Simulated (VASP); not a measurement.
# La2CuSi3 (P-6m2) in VASP: single point with PBEsol

Aim: the single point of La2CuSi3 with PBEsol.

All numbers are computed with VASP 6.6.1; they aren't measurements. Logs are shortened: lines on timing, memory, paths and dates and some standing lists are left out, and cuts for length are marked.

**1. The cell of the first run**

The structure is hexagonal, space group P-6m2 (No. 187). The conventional cell has a = 4.130 Å, b = 4.130 Å, c = 8.698 Å, α = 90.00°, β = 90.00°, γ = 120.00°. La (site symmetry 3m) has 3 Cu at 3.21 Å and 9 Si at 3.21 to 3.25 Å and 8 La at 4.13 to 4.41 Å within 4.5 Å. Within 3.3 Å of Si (site symmetry -6m2) lie 3 Si at 2.38 Å and 6 La at 3.25 Å. Si (site symmetry -6m2) has 3 Cu at 2.38 Å and 6 La at 3.21 Å within 3.3 Å. Within 3.3 Å of Si (site symmetry -6m2) lie 3 Si at 2.38 Å and 6 La at 3.25 Å. Within 3.3 Å of Cu (site symmetry -6m2) lie 3 Si at 2.38 Å and 6 La at 3.21 Å.

**2. Single point, PBEsol**

INCAR

```
ALGO = Normal
EDIFF = 1E-6
ENCUT = 600
GGA = PS
GGA_COMPAT = F
ISIF = 2
ISMEAR = 1
LASPH = T
LCHARG = F
LMAXMIX = 6
LREAL = F
LWAVE = F
NBANDS = 32
NELM = 200
PREC = Accurate
SIGMA = 0.1
```

KPOINTS

```
k-points
0
Gamma
  6 6 3
```

POSCAR

```
La2CuSi3
1.0
    4.1303427900      0.0000000000      0.0000000000
   -2.0651714000      3.5769817900      0.0000000000
    0.0000000000      0.0000000000      8.6984348700
La Si Cu
2 3 1
Direct
    0.3333333300      0.6666666700      0.2462391900
    0.3333333300      0.6666666700      0.7537608100
    0.6666666700      0.3333333300      0.5000000000
    0.0000000000      0.0000000000      0.0000000000
    0.0000000000      0.0000000000      0.5000000000
    0.6666666700      0.3333333300      0.0000000000
```

Potentials or basis: VASP PAW PBE potentials, release 64 (La, Si, Cu).

Command:

```
$ cat potpaw_PBE.64/La/POTCAR potpaw_PBE.64/Si/POTCAR potpaw_PBE.64/Cu/POTCAR > POTCAR
$ mpirun -np 1 vasp_std > vasp.out
```

OUTCAR:

```text
EDIFF = 1E-6
   ENCUT = 600
   GGA = PS
   ISIF = 2
   ISMEAR = 1
   LASPH = T
   LREAL = F
   NELM = 200
   PREC = Accurate

 ion  position               nearest neighbor table
   1  0.333  0.667  0.246-   6 3.21   4 3.21   6 3.21   4 3.21   4 3.21   6 3.21   3 3.25   5 3.25
                             3 3.25   5 3.25   5 3.25   3 3.25
   2  0.333  0.667  0.754-   6 3.21   4 3.21   6 3.21   4 3.21   4 3.21   6 3.21   3 3.25   5 3.25
                             3 3.25   5 3.25   5 3.25   3 3.25
   3  0.667  0.333  0.500-   5 2.38   5 2.38   5 2.38   2 3.25   1 3.25   2 3.25   1 3.25   1 3.25
                             2 3.25
   4  0.000  0.000  0.000-   6 2.38   6 2.38   6 2.38   1 3.21   2 3.21   1 3.21   2 3.21   1 3.21
                             2 3.21
   5  0.000  0.000  0.500-   3 2.38   3 2.38   3 2.38   1 3.25   2 3.25   1 3.25   2 3.25   1 3.25
                             2 3.25
   6  0.667  0.333  0.000-   4 2.38   4 2.38   4 2.38   2 3.21   1 3.21   2 3.21   1 3.21   1 3.21
                             2 3.21

  LATTYP: Found a hexagonal cell.
 ALAT       =     4.1303427900
 C/A-ratio  =     2.1059837675

  Lattice vectors:

 A1 = (   4.1303427900,   0.0000000000,   0.0000000000)
 A2 = (  -2.0651714000,   3.5769817900,   0.0000000000)
 A3 = (   0.0000000000,   0.0000000000,   8.6984348700)

Analysis of symmetry for initial positions (statically):
=====================================================================
 Subroutine PRICEL returns:
 Original cell was already a primitive cell.

 Routine SETGRP: Setting up the symmetry group for a
 hexagonal supercell.

 Subroutine GETGRP returns: Found 12 space group operations
 (whereof 12 operations were pure point group operations)
 out of a pool of 24 trial point group operations.

The static configuration has the point symmetry D_3h.

Analysis of symmetry for dynamics (positions and initial velocities):
=====================================================================
 Subroutine PRICEL returns:
 Original cell was already a primitive cell.

 Routine SETGRP: Setting up the symmetry group for a
 hexagonal supercell.

 Subroutine GETGRP returns: Found 12 space group operations
 (whereof 12 operations were pure point group operations)
 out of a pool of 24 trial point group operations.

The dynamic configuration has the point symmetry D_3h.

 Subroutine INISYM returns: Found 12 space group operations
 (whereof 12 operations are pure point group operations),
 and found     1 'primitive' translations

----------------------------------------------------------------------------------------

                                     Primitive cell

  volume of cell :     128.5121

  direct lattice vectors                    reciprocal lattice vectors
     4.130342790  0.000000000  0.000000000     0.242110655  0.139782652  0.000000000
    -2.065171400  3.576981790  0.000000000     0.000000000  0.279565304  0.000000000
     0.000000000  0.000000000  8.698434870     0.000000000  0.000000000  0.114963211

  length of vectors
     4.130342790  4.130342799  8.698434870     0.279565304  0.279565304  0.114963211

  position of ions in fractional coordinates (direct lattice)
     0.333333330  0.666666670  0.246239190
     0.333333330  0.666666670  0.753760810
     0.666666670  0.333333330  0.500000000
     0.000000000  0.000000000  0.000000000
     0.000000000  0.000000000  0.500000000
     0.666666670  0.333333330  0.000000000

  ion indices of the primitive-cell ions
   primitive index   ion index
                 1           1
                 2           2
                 3           3
                 4           4
                 5           5
                 6           6

----------------------------------------------------------------------------------------

 KPOINTS: k-points

Automatic generation of k-mesh.
 Grid dimensions read from file:
 generate k-points for:    6    6    3

 Generating k-lattice:

  Cartesian coordinates                     Fractional coordinates (reciprocal lattice)
     0.040351776  0.023297109  0.000000000     0.166666667  0.000000000  0.000000000
     0.000000000  0.046594217  0.000000000     0.000000000  0.166666667  0.000000000
     0.000000000  0.000000000  0.038321070     0.000000000  0.000000000  0.333333333

  Length of vectors
     0.046594217  0.046594217  0.038321070

  Shift w.r.t. Gamma in fractional coordinates (k-lattice)
     0.000000000  0.000000000  0.000000000

 Subroutine IBZKPT returns following result:
 ===========================================

 Found     14 irreducible k-points:

 Following reciprocal coordinates:
            Coordinates               Weight
  0.000000  0.000000  0.000000      1.000000
  0.166667 -0.000000  0.000000      6.000000
  0.333333 -0.000000  0.000000      6.000000
  0.500000  0.000000  0.000000      3.000000
  0.166667  0.166667  0.000000      6.000000
  0.333333  0.166667  0.000000     12.000000
  0.333333  0.333333  0.000000      2.000000
  0.000000  0.000000  0.333333      2.000000
  0.166667 -0.000000  0.333333     12.000000
  0.333333 -0.000000  0.333333     12.000000
  0.500000  0.000000  0.333333      6.000000
  0.166667  0.166667  0.333333     12.000000
  0.333333  0.166667  0.333333     24.000000
  0.333333  0.333333  0.333333      4.000000
   k-points           NKPTS =     14   k-points in BZ     NKDIM =     14   number of bands    NBANDS=     32
   number of dos      NEDOS =    301   number of ions     NIONS =      6
   total plane-waves  NPLWV =  90720
   dimension x,y,z NGX =    36 NGY =   36 NGZ =   70
   dimension x,y,z NGXF=    72 NGYF=   72 NGZF=  140
   ions per type =               2   3   1
   NGX,Y,Z   is equivalent  to a cutoff of  14.49, 14.49, 13.38 a.u.
   NGXF,Y,Z  is equivalent  to a cutoff of  28.98, 28.98, 26.76 a.u.
 SYSTEM =  unknown system
   PREC   = accura    normal or accurate (medium, high low for compatibility)
   ISTART =      0    job   : 0-new  1-cont  2-samecut
   ICHARG =      2    charge: 1-file 2-atom 10-const
   ISPIN  =      1    spin polarized calculation?
   LNONCOLLINEAR =      F non collinear calculations
   LSORBIT =      F    spin-orbit coupling
   LASPH  =      T    aspherical Exc in radial PAW
   ENCUT  =  600.0 eV  44.10 Ry    6.64 a.u.   8.25  8.25 17.37*2*pi/ulx,y,z
   NELM   =    200;   NELMIN=  2; NELMDL= -5     # of ELM steps
   EDIFF  = 0.1E-05   stopping-criterion for ELM
   LREAL  =      F    real-space projection
   EDIFFG = 0.1E-04   stopping-criterion for IOM
   NSW    =      0    number of steps for IOM
   IBRION =     -1    ionic relax: 0-MD 1-quasi-New 2-CG
   NFREE  =      0    steps in history (QN), initial steepest desc. (CG)
   ISIF   =      2    stress and relaxation
   ISYM   =      2    0-nonsym 1-usesym 2-fastsym
   POTIM  = 0.5000    time-step for ionic-motion
   TEBEG  =    0.0;   TEEND  =   0.0 temperature during run
   PSTRESS=    0.0 pullay stress
   NELECT =      45.0000    total number of electrons
   NUPDOWN=      -1.0000    fix difference up-down
   EMIN   =  10.00;   EMAX   =-10.00  energy-range for DOS
   EFERMI =   0.00;   METHOD = LEGACY
   ISMEAR =     1;   SIGMA  =   0.10  broadening in eV -4-tet -1-fermi 0-gaus
   EFERMI_NEDOS =   21; number of points for ismear=-14 and -15
   IALGO  =     38    algorithm
   IMIX   =      4    mixing-type and parameters
     AMIX     =   0.40;   BMIX     =  1.00
     AMIX_MAG =   1.60;   BMIX_MAG =  1.00
  volume/ion in A,a.u.               =      21.42       144.54
  Fermi-wavevector in a.u.,A,eV,Ry     =   1.153890  2.180536 18.115638  1.331462
  Thomas-Fermi vector in A             =   2.290530
   LORBIT       =      0    0 simple, 1 ext, 2 COOP (PROOUT), +10 PAW based schemes
   GGA     = PS    functional components
   LHFCALC =     F    Hartree Fock is set to
   AEXX    =    0.0000 exact exchange contribution
   IVDW    =     0    specifies the selected vdW correction
   LEPSILON=     F    determine dielectric tensor
   LRPA    =     F    only Hartree local field effects (RPA)
 non-spin polarized calculation
 Methfessel and Paxton  Order N= 1 SIGMA  =   0.10
  energy-cutoff  :      600.00
  volume of cell :      128.51
 maximum number of plane-waves:      4344
 NGX is ok and might be reduce to    36
   NGX = 17   NGY = 17   NGZ = 35

 number of electron      45.0000008 magnetization

 Free energy of the ion-electron system (eV)
  ---------------------------------------------------
  ext. energy  EPLUGINS =         0.00000000
  ---------------------------------------------------
  free energy    TOTEN  =       -36.43731153 eV

  energy without entropy =      -36.43727531  energy(sigma->0) =      -36.43729946

 E-fermi :   8.0502     XC(G=0): -10.5395

 val. band max:        8.0316425584   @ k =   0.3333   0.1667   0.0000
 cond. band min:       8.0562810654   @ k =   0.1667  -0.0000   0.3333
 fundamental gap:      0.0246385070
 Fermi energy:         8.0502087491

 k-point     1 :       0.0000    0.0000    0.0000
  band No.  band energies     occupation
      1     -24.1498      2.00000
      2     -24.1344      2.00000
      3      -8.3862      2.00000
      4      -7.9227      2.00000
      5      -7.6681      2.00000
      6      -7.6681      2.00000
[... 24 lines left out ...]
     31      10.3266      0.00000
     32      10.4396      0.00000

 k-point     2 :       0.1667   -0.0000    0.0000
  band No.  band energies     occupation
      1     -24.1383      2.00000
      2     -24.1234      2.00000
      3      -8.3233      2.00000
      4      -7.8975      2.00000
      5      -7.8364      2.00000
      6      -7.7789      2.00000
[... 24 lines left out ...]
     31      10.4563      0.00000
     32      10.5408      0.00000
[... 383 lines left out ...]
     31      10.6182      0.00000
     32      10.7026      0.00000

 k-point    14 :       0.3333    0.3333    0.3333
  band No.  band energies     occupation
      1     -24.0945      2.00000
      2     -24.0879      2.00000
      3      -8.0839      2.00000
      4      -8.0692      2.00000
      5      -8.0404      2.00000
      6      -8.0262      2.00000
[... 24 lines left out ...]
     31      10.6316      0.00000
     32      10.6921      0.00000

------------------------ aborting loop because EDIFF is reached ----------------------------------------

  FORCE on cell =-STRESS in cart. coord.  units (eV):
  Direction    XX          YY          ZZ          XY          YZ          ZX
  --------------------------------------------------------------------------------------
  -------------------------------------------------------------------------------------
  Total       -1.9096788     -1.9096788     -2.5635120      0.0000000     -0.0000000      0.0000000
  in kB      -23.8082223    -23.8082224    -31.9596484      0.0000000     -0.0000000      0.0000000
  external PRESSURE =     -26.5253644 kB  Pullay stress =       0.0000000 kB

 VOLUME and BASIS-vectors are now :
 -----------------------------------------------------------------------------
  energy-cutoff  :      600.00
  volume of cell :      128.51
      direct lattice vectors                 reciprocal lattice vectors
     4.130342790  0.000000000  0.000000000     0.242110655  0.139782652  0.000000000
    -2.065171400  3.576981790  0.000000000     0.000000000  0.279565304  0.000000000
     0.000000000  0.000000000  8.698434870     0.000000000  0.000000000  0.114963211

 POSITION                                       TOTAL-FORCE (eV/Angst)
 -----------------------------------------------------------------------------------
     -0.00000      2.38465      2.14190         0.000000     -0.000000      0.050097
     -0.00000      2.38465      6.55654         0.000000     -0.000000     -0.050097
      2.06517      1.19233      4.34922        -0.000000     -0.000000      0.000000
      0.00000      0.00000      0.00000        -0.000000      0.000000      0.000000
      0.00000      0.00000      4.34922         0.000000     -0.000000      0.000000
      2.06517      1.19233      0.00000        -0.000000      0.000000      0.000000
 -----------------------------------------------------------------------------------
    total drift:                                0.000049     -0.000028     -0.000000

  FREE ENERGIE OF THE ION-ELECTRON SYSTEM (eV)
  ---------------------------------------------------
  free  energy   TOTEN  =       -36.4373115331 eV

  energy  without entropy=      -36.4372753109  energy(sigma->0) =      -36.43729946
```

It took 2.3 min on 1 thread of AMD EPYC 7R13 (Zen 3), shared host; peak memory 0.3 GiB.

What came out:

```
Free energy            : -36.4373 eV
Pressure               : -2.7 GPa
Largest force          : 0.050 eV/Å
Band gap on the k mesh : zero (an odd number of electrons rules out a gap without spin polarisation)
```

Forces in eV/Å, atoms in the order of the input:
```
La   0.000  0.000  0.050
La   0.000  0.000 -0.050
Si   0.000  0.000  0.000
Si   0.000  0.000  0.000
Si   0.000  0.000  0.000
Cu   0.000  0.000  0.000
```

Stress tensor (GPa, compression positive):
```
-2.38  0.00  0.00
 0.00 -2.38  0.00
 0.00  0.00 -3.20
```

Caveat: the PAW data sets were made with another functional, which shifts forces and pressure a little; spin-orbit coupling is left out, which moves the levels of the heavy elements; an odd number of electrons without spin polarisation forces a metal; a magnetic or distorted state may lie lower.

The gap in the log of VASP goes by the Fermi energy; the results here count the filled bands.